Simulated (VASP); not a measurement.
# LaAg (Pm-3m) in VASP: further runs, part 2 of 2

VASP 6.6.1. The steps go on from the part before.

### Step 3. Single point, r2SCAN+D4

This run uses another cell than the first one, of 27.47 Å³/atom.

POSCAR

```
LaAg
1.0
    3.8015542741      0.0000000000      0.0000000000
    0.0000000000      3.8015542741      0.0000000000
    0.0000000000      0.0000000000      3.8015542741
La Ag
1 1
Direct
    0.5000000000      0.5000000000      0.5000000000
    0.0000000000      0.0000000000      0.0000000000
```

INCAR.step1

```
SYSTEM = LaAg
PREC = Accurate
ENCUT = 520
ISMEAR = -1
SIGMA = 0.1
LREAL = .False.
LASPH = .True.
NELM = 80
NBANDS = 18
GGA = PE
ALGO = Normal
EDIFF = 1E-4
LWAVE = .True.
LCHARG = .False.
```

INCAR.step2

```
SYSTEM = LaAg
PREC = Accurate
ENCUT = 520
EDIFF = 1E-6
ISMEAR = -1
SIGMA = 0.1
LREAL = .False.
LASPH = .True.
NELM = 80
ALGO = Normal
ISIF = 2
LWAVE = .False.
LCHARG = .False.
METAGGA = R2SCAN
LMIXTAU = .True.
IVDW = 13
VDW_S6 = 1.0
VDW_S8 = 0.6018749
VDW_A1 = 0.51559235
VDW_A2 = 5.77342911
NBANDS = 18
ISTART = 1
```

KPOINTS

```
regular mesh
0
Gamma
  9 9 9
  0 0 0
```

Potentials or basis: VASP PAW PBE potentials, release 64 (La, Ag).

Launch:

```
$ cat potpaw_PBE.64/La/POTCAR potpaw_PBE.64/Ag/POTCAR > POTCAR
$ cp INCAR.step1 INCAR
$ mpirun -np 1 vasp_std > vasp.out
$ cp INCAR.step2 INCAR
$ mpirun -np 1 vasp_std > vasp.out
```

OUTCAR:

```text
SYSTEM = LaAg
   PREC = Accurate
   ENCUT = 520
   EDIFF = 1E-6
   ISMEAR = -1
   LREAL = .False.
   LASPH = .True.
   NELM = 80
   ISIF = 2
   METAGGA = R2SCAN
   IVDW = 13
   ISTART = 1

 ion  position               nearest neighbor table
   1  0.500  0.500  0.500-   2 3.29   2 3.29   2 3.29   2 3.29   2 3.29   2 3.29   2 3.29   2 3.29

   2  0.000  0.000  0.000-   1 3.29   1 3.29   1 3.29   1 3.29   1 3.29   1 3.29   1 3.29   1 3.29

  LATTYP: Found a simple cubic cell.
 ALAT       =     3.8015542741

  Lattice vectors:

 A1 = (   3.8015542741,   0.0000000000,   0.0000000000)
 A2 = (   0.0000000000,   3.8015542741,   0.0000000000)
 A3 = (   0.0000000000,   0.0000000000,   3.8015542741)

Analysis of symmetry for initial positions (statically):
=====================================================================
 Subroutine PRICEL returns:
 Original cell was already a primitive cell.

 Routine SETGRP: Setting up the symmetry group for a
 simple cubic supercell.

 Subroutine GETGRP returns: Found 48 space group operations
 (whereof 48 operations were pure point group operations)
 out of a pool of 48 trial point group operations.

The static configuration has the point symmetry O_h .
[... 159 lines left out ...]

 E-fermi :   8.1806     XC(G=0): -11.0370

 val. band max:        8.1756263634   @ k =   0.3333   0.2222   0.2222
 cond. band min:       8.1847037262   @ k =   0.3333   0.3333   0.2222
 fundamental gap:      0.0090773627
 Fermi energy:         8.1806293159

 k-point     1 :       0.0000    0.0000    0.0000
  band No.  band energies     occupation
      1     -26.2463      2.00000
      2      -9.1916      2.00000
      3      -9.1916      2.00000
      4      -9.1916      2.00000
      5       2.6184      2.00000
      6       2.6184      2.00000
[... 481 lines left out ...]
      5       2.8593      2.00000
      6       2.8788      2.00000
[... 10 lines left out ...]
     17      10.2661      0.00000
     18      10.3459      0.00000

 [... further k-points ...]

------------------------ aborting loop because EDIFF is reached ----------------------------------------

  DFT-D4 for vdW energy calculation

  Edisp (eV):   -0.24365

  FORCE on cell =-STRESS in cart. coord.  units (eV):
  Direction    XX          YY          ZZ          XY          YZ          ZX
  --------------------------------------------------------------------------------------
  -------------------------------------------------------------------------------------
  Total      -0.04094    -0.04094    -0.04094     0.00000     0.00000     0.00000
  in kB      -1.19377    -1.19377    -1.19377     0.00000     0.00000     0.00000
  external pressure =       -1.19 kB  Pullay stress =        0.00 kB

 VOLUME and BASIS-vectors are now :
 -----------------------------------------------------------------------------
  energy-cutoff  :      520.00
  volume of cell :       54.94
      direct lattice vectors                 reciprocal lattice vectors
     3.801554274  0.000000000  0.000000000     0.263050302  0.000000000  0.000000000
     0.000000000  3.801554274  0.000000000     0.000000000  0.263050302  0.000000000
     0.000000000  0.000000000  3.801554274     0.000000000  0.000000000  0.263050302

 POSITION                                       TOTAL-FORCE (eV/Angst)
 -----------------------------------------------------------------------------------
      1.90078      1.90078      1.90078         0.000000      0.000000      0.000000
      0.00000      0.00000      0.00000         0.000000      0.000000      0.000000
 -----------------------------------------------------------------------------------
    total drift:                               -0.000000     -0.000000      0.000000

  FREE ENERGIE OF THE ION-ELECTRON SYSTEM (eV)
  ---------------------------------------------------
  free  energy   TOTEN  =       -51.9161657493 eV

  energy  without entropy=      -51.8652955447  energy(sigma->0) =      -51.89073065
```

OUTCAR.step1:

```text
SYSTEM = LaAg
   PREC = Accurate
   ENCUT = 520
   ISMEAR = -1
   LREAL = .False.
   LASPH = .True.
[... 725 lines left out ...]
      1.90078      1.90078      1.90078         0.000000      0.000000      0.000000
      0.00000      0.00000      0.00000         0.000000      0.000000      0.000000
 -----------------------------------------------------------------------------------
    total drift:                               -0.000000      0.000000      0.000000

  FREE ENERGIE OF THE ION-ELECTRON SYSTEM (eV)
  ---------------------------------------------------
  free  energy   TOTEN  =        -8.1704247498 eV

  energy  without entropy=       -8.1049457223  energy(sigma->0) =       -8.13768524
```

Run time: 4.1 min. Hardware: 1 thread of Intel Xeon 8259CL, shared host; peak memory 0.21 GiB.

Results:

```yaml
Free_energy: -51.9162 eV
Pressure: -0.1 GPa
Band_gap_on_the_k_mesh: zero (bands 11 and 12 overlap by 2.22 eV)
Dispersion_energy_per_atom: -0.122 eV
```

Caveat: the PAW data sets were made with another functional, which shifts forces and pressure a little; spin-orbit coupling is left out, which moves the levels of the heavy elements.

### Step 4. Single point, r2SCAN

This run uses another cell than the first one, of 27.78 Å³/atom.

POSCAR

```
LaAg
1.0
    3.8159532987      0.0000000000      0.0000000000
    0.0000000000      3.8159532987      0.0000000000
    0.0000000000      0.0000000000      3.8159532987
La Ag
1 1
Direct
    0.5000000000      0.5000000000      0.5000000000
    0.0000000000      0.0000000000      0.0000000000
```

Changes to INCAR.step1 since step 3:

```diff
@@ -7,3 +7,3 @@
 LASPH = .True.
-NELM = 80
+NELM = 60
 NBANDS = 18
```

INCAR.step2

```
SYSTEM = LaAg
PREC = Accurate
ENCUT = 520
EDIFF = 1E-7
ISMEAR = -1
SIGMA = 0.1
LREAL = .False.
LASPH = .True.
NELM = 60
ALGO = Normal
ISIF = 2
LWAVE = .False.
LCHARG = .False.
METAGGA = R2SCAN
LMIXTAU = .True.
NBANDS = 18
ISTART = 1
```

KPOINTS is that of step 3.

Launch:

```
$ cat potpaw_PBE.64/La/POTCAR potpaw_PBE.64/Ag/POTCAR > POTCAR
$ cp INCAR.step1 INCAR
$ mpirun -np 1 vasp_std > vasp.out
$ cp INCAR.step2 INCAR
$ mpirun -np 1 vasp_std > vasp.out
```

Wall time 4.3 min (1 thread of Intel Xeon 8259CL, shared host); peak memory 0.21 GiB.

Results (log left out):

```
Free energy            : -51.6736 eV
Pressure               : -0.1 GPa
Band gap on the k mesh : zero (bands 11 and 12 overlap by 2.18 eV)
```

Levels at points of the mesh, in eV from the Fermi level:
```
           k point  band 9  band 10  band 11  band 12  band 13  band 14
(0.00, 0.00, 0.00)   -4.88    -4.88     0.28     0.28     1.77     1.77
```

Caveat: the PAW data sets were made with another functional, which shifts forces and pressure a little; spin-orbit coupling is left out, which moves the levels of the heavy elements.

### Step 5. The runs side by side

```tsv
level	cell	gap on the mesh (eV)	pressure (GPa)
PBEsol+D3(BJ)	a = 3.684 Å, 2 atoms	none	-0.1
r2SCAN+D4	a = 3.802 Å, 2 atoms	none	-0.1
r2SCAN	a = 3.816 Å, 2 atoms	none	-0.1
```

Alike in all rows: task single point; potentials or basis VASP PAW PBE potentials, release 64 (La, Ag); no spin polarisation; k mesh 9 × 9 × 9; cutoff (eV) 520; smearing fermi-dirac 0.1 eV.

Caveats: the PAW data sets were made with another functional, which shifts forces and pressure a little; spin-orbit coupling is left out, which moves the levels of the heavy elements.

Total energies depend on the potentials used, so only differences within one code and one set of settings carry meaning.

The gap in the log of VASP goes by the Fermi energy; the results here count the filled bands.